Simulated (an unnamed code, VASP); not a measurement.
## NaH18C20S2NO22F12 (Na+ TFSI- in fluoroethylene carbonate at 400 K): VASP beside the unnamed code

Wanted: the spread between two codes on one cell, functional and k mesh. The cell is taken from a series of runs on this material, whose earlier steps may have relaxed, scaled, displaced or heated it; both programs get it as it stands.

Program: the unnamed code. Level of theory: plane waves, with VASP 6.6.1 beside it; PBE. Results are calculated unless marked as measured.

## 1. Set-up

The cell holds 152 atoms: 2 N, 4 S, 44 O, 40 C, 24 F, 36 H and 2 Na. Cell: a = 12.540 Å, b = 12.540 Å, c = 12.540 Å, α = 90.0°, β = 90.0°, γ = 90.0°. As first built, before any earlier steps moved the atoms or strained the cell (in the runner's words): 12 fluoroethylene carbonate, 2 Na+, 2 TFSI- placed at random, at 1.58 g/cm^3; overlaps pushed apart, then 10 ps at 550 K with Joung-Cheatham ions (J. Phys. Chem. B 112, 9020 (2008)); MMFF94 bonds, angles, torsions, charges and radii (Halgren, J. Comput. Chem. 17, 490 (1996)) in harmonic and 12-6 forms; charges of ions scaled by 0.8. Snapshot after 30 ps at 400 K and fixed volume.

## 2. VASP: single point, PBE

With cell and atoms fixed, the geometry can't cause a difference; cores, projectors, grids and the points listed under the comparison can.

Lines of VASP's logs that name or quote its potential files are left out.

INCAR reads:

```
SYSTEM = NaH18C20S2NO22F12
PREC = Accurate
ENCUT = 600
EDIFF = 1E-06
NELM = 120
ISMEAR = -1
SIGMA = 0.05
LREAL = Auto
ALGO = Normal
GGA = PE
NBANDS = 444
LORBIT = 11
LWAVE = .FALSE.
LCHARG = .FALSE.
ISIF = 2
LASPH = .TRUE.
GGA_COMPAT = .FALSE.
EFERMI = MIDGAP
```

POSCAR reads:

```
NaH18C20S2NO22F12
1.0
   12.5404700000      0.0000000000      0.0000000000
    0.0000000000     12.5404700000      0.0000000000
    0.0000000000      0.0000000000     12.5404700000
N S O C F H Na
2 4 44 40 24 36 2
Direct
    0.9437100000      0.7457300000      0.3709000000
    0.7634100000      0.7387800000      0.9912100000
    0.9634100000      0.7623300000      0.4938700000
    0.9782200000      0.6287200000      0.3350200000
    0.7790500000      0.8243700000      0.9022500000
    0.6609900000      0.7599700000      0.0620700000
    0.9058100000      0.8563600000      0.5364300000
    0.9579500000      0.6642000000      0.5564200000
    0.9843500000      0.6196100000      0.2196300000
    0.0732600000      0.5792500000      0.3781600000
    0.8820000000      0.8033700000      0.8534500000
    0.6857800000      0.8383800000      0.8319900000
    0.6587300000      0.8542700000      0.1268500000
    0.5604600000      0.7307900000      0.0106800000
    0.4889800000      0.7184200000      0.6688700000
    0.6259300000      0.7996800000      0.5813000000
    0.5027600000      0.6935400000      0.4891500000
    0.0555100000      0.4610000000      0.7607400000
    0.0242400000      0.3790300000      0.9230000000
    0.1622200000      0.3279800000      0.8222300000
    0.2580600000      0.7296300000      0.9523500000
    0.3062100000      0.8371500000      0.0896400000
    0.1322200000      0.7798000000      0.0748400000
    0.6911400000      0.3082400000      0.1467800000
    0.6361800000      0.3443800000      0.3203000000
    0.8073000000      0.2880400000      0.2840100000
    0.4422400000      0.0480600000      0.9531100000
    0.4888300000      0.2192000000      0.9027000000
    0.5078400000      0.0772000000      0.7927000000
    0.2073200000      0.1254900000      0.0167500000
[... 116 atom lines left out ...]
    0.4641600000      0.8318000000      0.2352100000
    0.0801000000      0.0460500000      0.6632200000
    0.2821900000      0.1282400000      0.5842000000
    0.2514900000      0.9908800000      0.5576200000
    0.7735700000      0.8297100000      0.6692900000
    0.0264900000      0.4824400000      0.0899100000
```

KPOINTS reads:

```
Automatic mesh
0
Gamma
1 1 1
0 0 0
```

The projector-augmented-wave data sets are N, S, O, C, F, H and Na_pv (PBE family, release 64).

Started as:

```sh
> export OMP_NUM_THREADS=3
> mpirun -np 1 vasp_gam
```

Numbers of over 12 decimals in the logs are rounded to 6 here.

What it wrote:

```text
[banner, memory and clock lines left out]
running    1 mpi-ranks, on    1 nodes
[...]
Offloading initialized ...    1 GPUs detected
[...]
LDA part: xc-table for (Slater+PW92), standard interpolation
 POSCAR, INCAR and KPOINTS ok, starting setup
[...]
entering main loop
       N       E                     dE             d eps       ncg     rms          rms(c)
DAV:   1     0.716986387559E+04    0.71699E+04   -0.42348E+05   904   0.167E+03
DAV:   2    -0.224331046967E+03   -0.73942E+04   -0.70748E+04  1080   0.400E+02
DAV:   3    -0.960313174063E+03   -0.73598E+03   -0.72712E+03  1036   0.139E+02
DAV:   4    -0.982954337847E+03   -0.22641E+02   -0.22452E+02  1104   0.279E+01
[...]
DAV:  19    -0.914107988658E+03    0.39635E-05   -0.37685E-06  1000   0.725E-03    0.329E-03
DAV:  20    -0.914107987051E+03    0.16070E-05   -0.15173E-06   784   0.469E-03    0.187E-03
DAV:  21    -0.914107986587E+03    0.46363E-06   -0.10031E-06   704   0.339E-03
   1 F= -.91410799E+03 E0= -.91410799E+03  d E =-.131985E-18
```

OUTCAR, selected parts (step 2):

```text
  FREE ENERGIE OF THE ION-ELECTRON SYSTEM (eV)
  ---------------------------------------------------
  free  energy   TOTEN  =      -914.1079865875 eV

  energy  without entropy=     -914.1079865875  energy(sigma->0) =     -914.10798659
```

The run ends at a pressure of 4.01 GPa, with forces up to 4.9 eV/Å.

## 3. The unnamed code: single point, PBE

The unnamed code runs on its default PAW (the set named soft_2) files.

The same cell, functional, mesh and smearing now go to the unnamed code, which takes its cutoff from its data sets.

input.yaml reads:

```yaml
crystal:
  lattice:
    - [12.54047, 0.0, 0.0]
    - [0.0, 12.54047, 0.0]
    - [0.0, 0.0, 12.54047]
  atoms:
    - { symbol: "N", position: [0.94371, 0.74573, 0.3709] }
    - { symbol: S, position: [0.96341, 0.76233, 0.49387] }
    - { symbol: O, position: [0.90581, 0.85636, 0.53643] }
    - { symbol: O, position: [0.95795, 0.6642, 0.55642] }
    - { symbol: C, position: [0.10224, 0.79647, 0.49898] }
    - { symbol: F, position: [0.17524, 0.71335, 0.5165] }
    - { symbol: F, position: [0.13752, 0.8482, 0.41008] }
    - { symbol: F, position: [0.12428, 0.86603, 0.57646] }
    - { symbol: S, position: [0.97822, 0.62872, 0.33502] }
    - { symbol: O, position: [0.98435, 0.61961, 0.21963] }
    - { symbol: O, position: [0.07326, 0.57925, 0.37816] }
    - { symbol: C, position: [0.86672, 0.54428, 0.37471] }
    - { symbol: F, position: [0.82504, 0.49716, 0.28856] }
    - { symbol: F, position: [0.89871, 0.46017, 0.44611] }
    - { symbol: F, position: [0.78348, 0.6084, 0.416] }
    - { symbol: "N", position: [0.76341, 0.73878, 0.99121] }
    - { symbol: S, position: [0.77905, 0.82437, 0.90225] }
    - { symbol: O, position: [0.882, 0.80337, 0.85345] }
    - { symbol: O, position: [0.68578, 0.83838, 0.83199] }
    - { symbol: C, position: [0.80823, 0.94288, 0.96902] }
    - { symbol: F, position: [0.87586, 0.00277, 0.91131] }
    - { symbol: F, position: [0.7197, 0.00245, 0.98218] }
    - { symbol: F, position: [0.85924, 0.92519, 0.06421] }
    - { symbol: S, position: [0.66099, 0.75997, 0.06207] }
    - { symbol: O, position: [0.65873, 0.85427, 0.12685] }
    - { symbol: O, position: [0.56046, 0.73079, 0.01068] }
    - { symbol: C, position: [0.68484, 0.65078, 0.15407] }
    - { symbol: F, position: [0.60284, 0.64637, 0.22512] }
    - { symbol: F, position: [0.69884, 0.5585, 0.11186] }
    - { symbol: F, position: [0.77274, 0.66182, 0.21468] }
    - { symbol: F, position: [0.33754, 0.76566, 0.48583] }
    - { symbol: C, position: [0.39515, 0.67831, 0.51519] }
    - { symbol: C, position: [0.39623, 0.65979, 0.62998] }
    - { symbol: O, position: [0.48898, 0.71842, 0.66887] }
    - { symbol: C, position: [0.54548, 0.73829, 0.58102] }
    - { symbol: O, position: [0.62593, 0.79968, 0.5813] }
    - { symbol: O, position: [0.50276, 0.69354, 0.48915] }
    - { symbol: H, position: [0.3534, 0.61213, 0.47988] }
    - { symbol: H, position: [0.32761, 0.69422, 0.67211] }
    - { symbol: H, position: [0.40545, 0.5742, 0.64898] }
    - { symbol: F, position: [0.27708, 0.44704, 0.74989] }
    - { symbol: C, position: [0.2043, 0.36934, 0.72254] }
    - { symbol: C, position: [0.11142, 0.42748, 0.6661] }
    - { symbol: O, position: [0.05551, 0.461, 0.76074] }
    - { symbol: C, position: [0.07689, 0.38428, 0.84012] }
    - { symbol: O, position: [0.02424, 0.37903, 0.923] }
    - { symbol: O, position: [0.16222, 0.32798, 0.82223] }
    - { symbol: H, position: [0.24686, 0.30575, 0.67673] }
    - { symbol: H, position: [0.13318, 0.49672, 0.62088] }
    - { symbol: H, position: [0.05333, 0.38678, 0.61549] }
    - { symbol: F, position: [0.12231, 0.6133, 0.04921] }
    - { symbol: C, position: [0.09149, 0.70405, 0.00353] }
    - { symbol: C, position: [0.15894, 0.7073, 0.90994] }
    - { symbol: O, position: [0.25806, 0.72963, 0.95235] }
    - { symbol: C, position: [0.23584, 0.79039, 0.03993] }
    - { symbol: O, position: [0.30621, 0.83715, 0.08964] }
    - { symbol: O, position: [0.13222, 0.7798, 0.07484] }
    - { symbol: H, position: [0.00576, 0.71022, 0.99858] }
    - { symbol: H, position: [0.15337, 0.63323, 0.86588] }
    - { symbol: H, position: [0.14174, 0.77703, 0.8568] }
    - { symbol: F, position: [0.9308, 0.31256, 0.16606] }
    - { symbol: C, position: [0.8547, 0.24219, 0.19531] }
    - { symbol: C, position: [0.7662, 0.23048, 0.11338] }
    - { symbol: O, position: [0.69114, 0.30824, 0.14678] }
    - { symbol: C, position: [0.70446, 0.31525, 0.25637] }
    - { symbol: O, position: [0.63618, 0.34438, 0.3203] }
    - { symbol: O, position: [0.8073, 0.28804, 0.28401] }
    - { symbol: H, position: [0.89871, 0.16672, 0.21054] }
    - { symbol: H, position: [0.78807, 0.23291, 0.03111] }
    - { symbol: H, position: [0.729, 0.1559, 0.12224] }
    - { symbol: F, position: [0.37289, 0.97874, 0.75433] }
    - { symbol: C, position: [0.47457, 0.97398, 0.79279] }
    - { symbol: C, position: [0.46372, 0.94746, 0.91035] }
    - { symbol: O, position: [0.44224, 0.04806, 0.95311] }
    - { symbol: C, position: [0.4775, 0.12126, 0.88578] }
    - { symbol: O, position: [0.48883, 0.2192, 0.9027] }
    - { symbol: O, position: [0.50784, 0.0772, 0.7927] }
    - { symbol: H, position: [0.51878, 0.92009, 0.74121] }
    - { symbol: H, position: [0.39799, 0.88646, 0.92214] }
    - { symbol: H, position: [0.52992, 0.91773, 0.95211] }
    - { symbol: F, position: [0.99716, 0.11461, 0.09981] }
    - { symbol: C, position: [0.08144, 0.04995, 0.11924] }
    - { symbol: C, position: [0.17908, 0.11644, 0.12614] }
    - { symbol: O, position: [0.20732, 0.12549, 0.01675] }
    - { symbol: C, position: [0.14867, 0.06123, 0.95432] }
    - { symbol: O, position: [0.15871, 0.05939, 0.8559] }
    - { symbol: O, position: [0.09869, 0.9871, 0.02333] }
    - { symbol: H, position: [0.0687, 0.00032, 0.18696] }
    - { symbol: H, position: [0.17063, 0.19132, 0.1714] }
    - { symbol: H, position: [0.23302, 0.06186, 0.17272] }
    - { symbol: F, position: [0.78396, 0.03413, 0.65892] }
    - { symbol: C, position: [0.73895, 0.11798, 0.60696] }
    - { symbol: C, position: [0.80475, 0.15603, 0.51509] }
    - { symbol: O, position: [0.88607, 0.21795, 0.56274] }
    - { symbol: C, position: [0.83903, 0.25856, 0.6527] }
    - { symbol: O, position: [0.88312, 0.32278, 0.70796] }
    - { symbol: O, position: [0.74433, 0.21116, 0.67677] }
    - { symbol: H, position: [0.65392, 0.10094, 0.57839] }
    - { symbol: H, position: [0.83912, 0.08708, 0.47367] }
    - { symbol: H, position: [0.77088, 0.20561, 0.45521] }
    - { symbol: F, position: [0.71648, 0.60905, 0.7379] }
    - { symbol: C, position: [0.76649, 0.51636, 0.7522] }
    - { symbol: C, position: [0.7033, 0.44686, 0.81563] }
    - { symbol: O, position: [0.72961, 0.47008, 0.92243] }
    - { symbol: C, position: [0.82395, 0.52367, 0.92086] }
[... 2 lines left out ...]
    - { symbol: H, position: [0.78471, 0.48052, 0.67239] }
    - { symbol: H, position: [0.61872, 0.45205, 0.80141] }
    - { symbol: H, position: [0.73397, 0.36599, 0.81004] }
    - { symbol: F, position: [0.48157, 0.51271, 0.121] }
    - { symbol: C, position: [0.46072, 0.43116, 0.0558] }
    - { symbol: C, position: [0.40604, 0.46606, 0.95981] }
[... 1 line left out ...]
    - { symbol: C, position: [0.28117, 0.40701, 0.06169] }
[... 2 lines left out ...]
    - { symbol: H, position: [0.53124, 0.3816, 0.05656] }
    - { symbol: H, position: [0.43898, 0.54167, 0.935] }
    - { symbol: H, position: [0.41151, 0.40881, 0.88872] }
    - { symbol: F, position: [0.33053, 0.31214, 0.51524] }
    - { symbol: C, position: [0.40495, 0.3272, 0.43912] }
    - { symbol: C, position: [0.46893, 0.2249, 0.4289] }
[... 1 line left out ...]
    - { symbol: C, position: [0.55334, 0.35016, 0.53228] }
    - { symbol: O, position: [0.62416, 0.39084, 0.58179] }
    - { symbol: O, position: [0.47744, 0.40467, 0.48281] }
    - { symbol: H, position: [0.36714, 0.35102, 0.37104] }
    - { symbol: H, position: [0.42258, 0.15802, 0.45432] }
    - { symbol: H, position: [0.51999, 0.21928, 0.36329] }
    - { symbol: F, position: [0.41241, 0.09531, 0.26972] }
    - { symbol: C, position: [0.45919, 0.00525, 0.21822] }
    - { symbol: C, position: [0.45754, 0.9048, 0.28648] }
    - { symbol: O, position: [0.53987, 0.92036, 0.36179] }
    - { symbol: C, position: [0.59721, 0.00578, 0.32566] }
    - { symbol: O, position: [0.66008, 0.05731, 0.37627] }
    - { symbol: O, position: [0.56713, 0.03279, 0.22608] }
    - { symbol: H, position: [0.4265, 0.99246, 0.13967] }
    - { symbol: H, position: [0.37674, 0.89732, 0.31733] }
    - { symbol: H, position: [0.46416, 0.8318, 0.23521] }
    - { symbol: F, position: [0.11282, 0.19842, 0.62949] }
    - { symbol: C, position: [0.11657, 0.09498, 0.59926] }
    - { symbol: C, position: [0.22396, 0.07371, 0.55502] }
    - { symbol: O, position: [0.21049, 0.09206, 0.44125] }
    - { symbol: C, position: [0.10822, 0.10961, 0.42923] }
    - { symbol: O, position: [0.07284, 0.11607, 0.34068] }
    - { symbol: O, position: [0.053, 0.0888, 0.51123] }
    - { symbol: H, position: [0.0801, 0.04605, 0.66322] }
    - { symbol: H, position: [0.28219, 0.12824, 0.5842] }
    - { symbol: H, position: [0.25149, 0.99088, 0.55762] }
    - { symbol: Na, position: [0.77357, 0.82971, 0.66929] }
    - { symbol: Na, position: [0.02649, 0.48244, 0.08991] }
kpoints:
  mp_grid: { grid: [1, 1, 1] }
hamiltonian:
  xc: pbe
scf:
  occupations: { method: fermi_dirac, width: 0.05 }
output:
  forces: true
  eigenvalues: true
  populations: true
  stress: true
```

Started as:

```sh
> dft run input.yaml --threads 4 --pin off --max-ram 8192MiB --backend cpu --events-out ev --progress --plain --runs-dir out
```

What it wrote:

```text
Engine: dft, aarch64-unknown-linux-gnu
Pseudopotentials: kind: paw
Pseudopotential: N, paw, valence charge 5, recommended cutoff 420 eV (normal), N.paw
Pseudopotential: S, paw, valence charge 6, recommended cutoff 420 eV (normal), S.paw
Pseudopotential: O, paw, valence charge 6, recommended cutoff 420 eV (normal), O.paw
Pseudopotential: C, paw, valence charge 4, recommended cutoff 420 eV (normal), C.paw
Pseudopotential: F, paw, valence charge 7, recommended cutoff 420 eV (normal), F.paw
Pseudopotential: H, paw, valence charge 1, recommended cutoff 420 eV (normal), H.paw
Pseudopotential: Na, paw, valence charge 9, recommended cutoff 420 eV (normal), Na.paw
Functional definition: PBE
  parameter kappa = 0.804
  parameter beta = 0.066725
  exchange = pbe_x(kappa = kappa, mu = beta*pi^2/3)
  correlation = pbe_c(beta = beta)
Crystal: 152 atoms, lattice volume = 1972.157 Å³
Basis set: ecut = 420 eV, 38497 PW (Γ), exchange–correlation on 180×180×180 points (8 copies of the dense FFT grid, shifted against one another)
Bands: 492, of which v1, the nominal top of the filled ones, is band 340 counted from 1 (339 counted from 0)
Symmetry: 1 space group operations
Space group: P1 (ITA 1), of the structure as read, at distance tolerance 1.3e-4 Å
k-points: 1
Non-local potential: N, projectors of the file, l = 0: 2, l = 1: 2, l = 2: 1
Non-local potential: S, projectors of the file, l = 0: 2, l = 1: 2, l = 2: 2
Non-local potential: O, projectors of the file, l = 0: 2, l = 1: 2, l = 2: 1
Non-local potential: C, projectors of the file, l = 0: 2, l = 1: 2, l = 2: 1
Non-local potential: F, projectors of the file, l = 0: 2, l = 1: 2, l = 2: 1
Non-local potential: H, projectors of the file, l = 0: 2, l = 1: 1
Non-local potential: Na, projectors of the file, l = 0: 3, l = 1: 2, l = 2: 1
PAW form: soft (Blöchl's): semilocal exchange-correlation on the pseudo side does not see the compensation charge
PAW one-centre angular grid: N, 110 points (default); XC on 64 Gauss nodes
PAW one-centre angular grid: S, 110 points (default); XC on 64 Gauss nodes
PAW one-centre angular grid: O, 110 points (default); XC on 64 Gauss nodes
PAW one-centre angular grid: C, 110 points (default); XC on 64 Gauss nodes
PAW one-centre angular grid: F, 110 points (default); XC on 64 Gauss nodes
PAW one-centre angular grid: H, 110 points (default); XC on 64 Gauss nodes
PAW one-centre angular grid: Na, 110 points (default); XC on 64 Gauss nodes
Initial density: superposition of atomic densities (neutral atoms: chi_scale 0, normalization atom), corrected by the library's trained network
Initial wavefunctions: pseudopotential atomic-orbital guess
Functional: x = pbe(κ = 0.804, μ = 0.219515), c = pbe(β = 0.066725)
SCF iter   1: F=—  HF=-62278.277041 eV  |F-HF|=—  |Δ(HF+E_count)|=         —  Δρ=6.39e-3  dr2=8.76e-1  ethr=1.77e-3  ⟨swp⟩=6.0  Hψ=2108  notcnv=0  defer=118
preconditioner: auto → Resta (q_TF=auto, 2.285 Å⁻¹)  ε∞=2.5  [insulator: Δε(μ)=5.133 eV  Ē_g=17.629 eV  σ=0.050 eV  W_gap=1.00  n_scr=388 (ndim 8)  ℏωp=21.6 eV  f_vac=0.329  D(μ)=0.00/eV (n_scr^D=0)  ε∞_Penn≈2.5]
SCF iter   2: F=—  HF=-62278.067721 eV  |F-HF|=—  |Δ(HF+E_count)|=   2.09e-1  Δρ=3.55e-3  dr2=1.94e-1  ethr=1.29e-4  ⟨swp⟩=2.0  Hψ=740  notcnv=0  defer=148
SCF iter   3: F=—  HF=-62278.044852 eV  |F-HF|=—  |Δ(HF+E_count)|=   2.29e-2  Δρ=1.53e-3  dr2=6.13e-2  ethr=2.85e-5  ⟨swp⟩=2.0  Hψ=628  notcnv=0  defer=148
SCF iter   4: F=—  HF=-62278.031985 eV  |F-HF|=—  |Δ(HF+E_count)|=   1.29e-2  Δρ=5.43e-4  dr2=7.86e-3  ethr=9.02e-6  ⟨swp⟩=3.0  Hψ=628  notcnv=0  defer=148
SCF iter   5: F=—  HF=-62278.030098 eV  |F-HF|=—  |Δ(HF+E_count)|=   1.89e-3  Δρ=3.10e-4  dr2=2.07e-3  ethr=1.16e-6  ⟨swp⟩=2.0  Hψ=847  notcnv=0  defer=146
SCF iter   6: F=—  HF=-62278.029597 eV  |F-HF|=—  |Δ(HF+E_count)|=   5.01e-4  Δρ=1.22e-4  dr2=3.08e-4  ethr=3.05e-7  ⟨swp⟩=2.0  Hψ=647  notcnv=0  defer=146
SCF iter   7: F=—  HF=-62278.029521 eV  |F-HF|=—  |Δ(HF+E_count)|=   7.52e-5  Δρ=5.17e-5  dr2=5.30e-5  ethr=4.52e-8  ⟨swp⟩=2.0  Hψ=649  notcnv=0  defer=146
SCF iter   8: F=—  HF=-62278.033823 eV  |F-HF|=—  |Δ(HF+E_count)|=   4.30e-3  Δρ=2.35e-5  dr2=1.06e-5  ethr=7.80e-9  ⟨swp⟩=2.0  Hψ=686  notcnv=0  defer=146
SCF iter   9: F=—  HF=-62278.033821 eV  |F-HF|=—  |Δ(HF+E_count)|=   1.42e-6  Δρ=6.70e-6  dr2=1.04e-6  ethr=1.56e-9  ⟨swp⟩=2.0  Hψ=625  notcnv=0  defer=146
SCF iter  10: F=—  HF=-62278.033822 eV  |F-HF|=—  |Δ(HF+E_count)|=   3.87e-8  Δρ=4.77e-6  dr2=4.04e-7  ethr=1.53e-10  ⟨swp⟩=2.0  Hψ=662  notcnv=0  defer=146
SCF iter  11: F=-62278.033821 eV  HF=-62278.033821 eV  |F-HF|=7.65e-9  |Δ(HF+E_count)|=   7.90e-8  Δρ=1.15e-6  dr2=2.97e-8  ethr=1.47e-11  ⟨swp⟩=13.0  Hψ=2951  notcnv=0
SCF 1 converged in 11 iterations: F = -62278.033821 eV  dr2 = 2.97e-8
[...]
atom 150  H      0.02275869     0.12491886     0.63017199
  atom 151  Na     0.37870093    -0.01907344    -0.15100331
  atom 152  Na    -0.44292219    -0.78015731     0.22121953
  max |Σ_I F_I| component: 2.60e-4 eV/Å
--- Stress (GPa, compression-positive) ---
        4.309192       0.789997      -0.177521
        0.789998       3.221043      -0.163510
       -0.177522      -0.163510       3.452201
  P = ⅓ Tr σ = 3.6608 GPa (36.608 kbar)
--- Band table (eV) ---
  k-point 0: bands = [... 336 lower, -0.8980, -0.7845, -0.4730, -0.3705, 4.1191, 4.5798, 4.6851, 4.8173, ... 148 higher]
--- Löwdin populations: 152 sites ---
  site symbol       q [e]
     0      N      5.8380
     1      S      3.8082
     2      O      6.7364
     3      O      6.7270
     4      C      3.3690
     5      F      7.2331
     6      F      7.2248
     7      F      7.2142
     8      S      3.8085
     9      O      6.7457
    10      O      6.7372
    11      C      3.3696
    12      F      7.1797
    13      F      7.2380
    14      F      7.2295
    15      N      5.8610
    16      S      3.8035
    17      O      6.7443
    18      O      6.7516
    19      C      3.3541
    20      F      7.2071
    21      F      7.2166
    22      F      7.2132
    23      S      3.8248
[...]
144      C      3.2653
   145      O      6.4332
   146      O      6.2091
   147      H      0.7528
   148      H      0.7719
   149      H      0.7674
   150     Na      8.2147
   151     Na      8.2214
  spilling = 0.013255 (of n_electrons = 680.000000)
```

Run time: 48 s. Hardware: 4 threads of Arm Neoverse V1, shared host; peak memory 3 GiB.

The column dr2 measures how far the density is from self-consistency, as an energy; F and HF (Harris–Foulkes) agree once it is small.

The run ends at a pressure of 3.66 GPa, with forces up to 5.0 eV/Å.

(Part 1 of 2 ends here.)

[Lines on the potential files, build, host, timing and source positions are cut from VASP's logs without a mark.]

[Logs are printed without paths, hosts, clocks, repeated set-up lines and the standing remarks that a program may print on its own settings, such as how far it seeks lower states.]

[Hosts, paths, dates, database ids (printed as entryN), source tags and the programs' standing remarks are cut or masked in the printed files.]

[VASP runs that did not converge can be left out without a line of their own.]

[The MMFF94 radii named for the starting cell were scaled by 0.96; in molecules described by MMFF94, hydrogen bound to N, O or S took a small fixed 12-6 site in their place.]
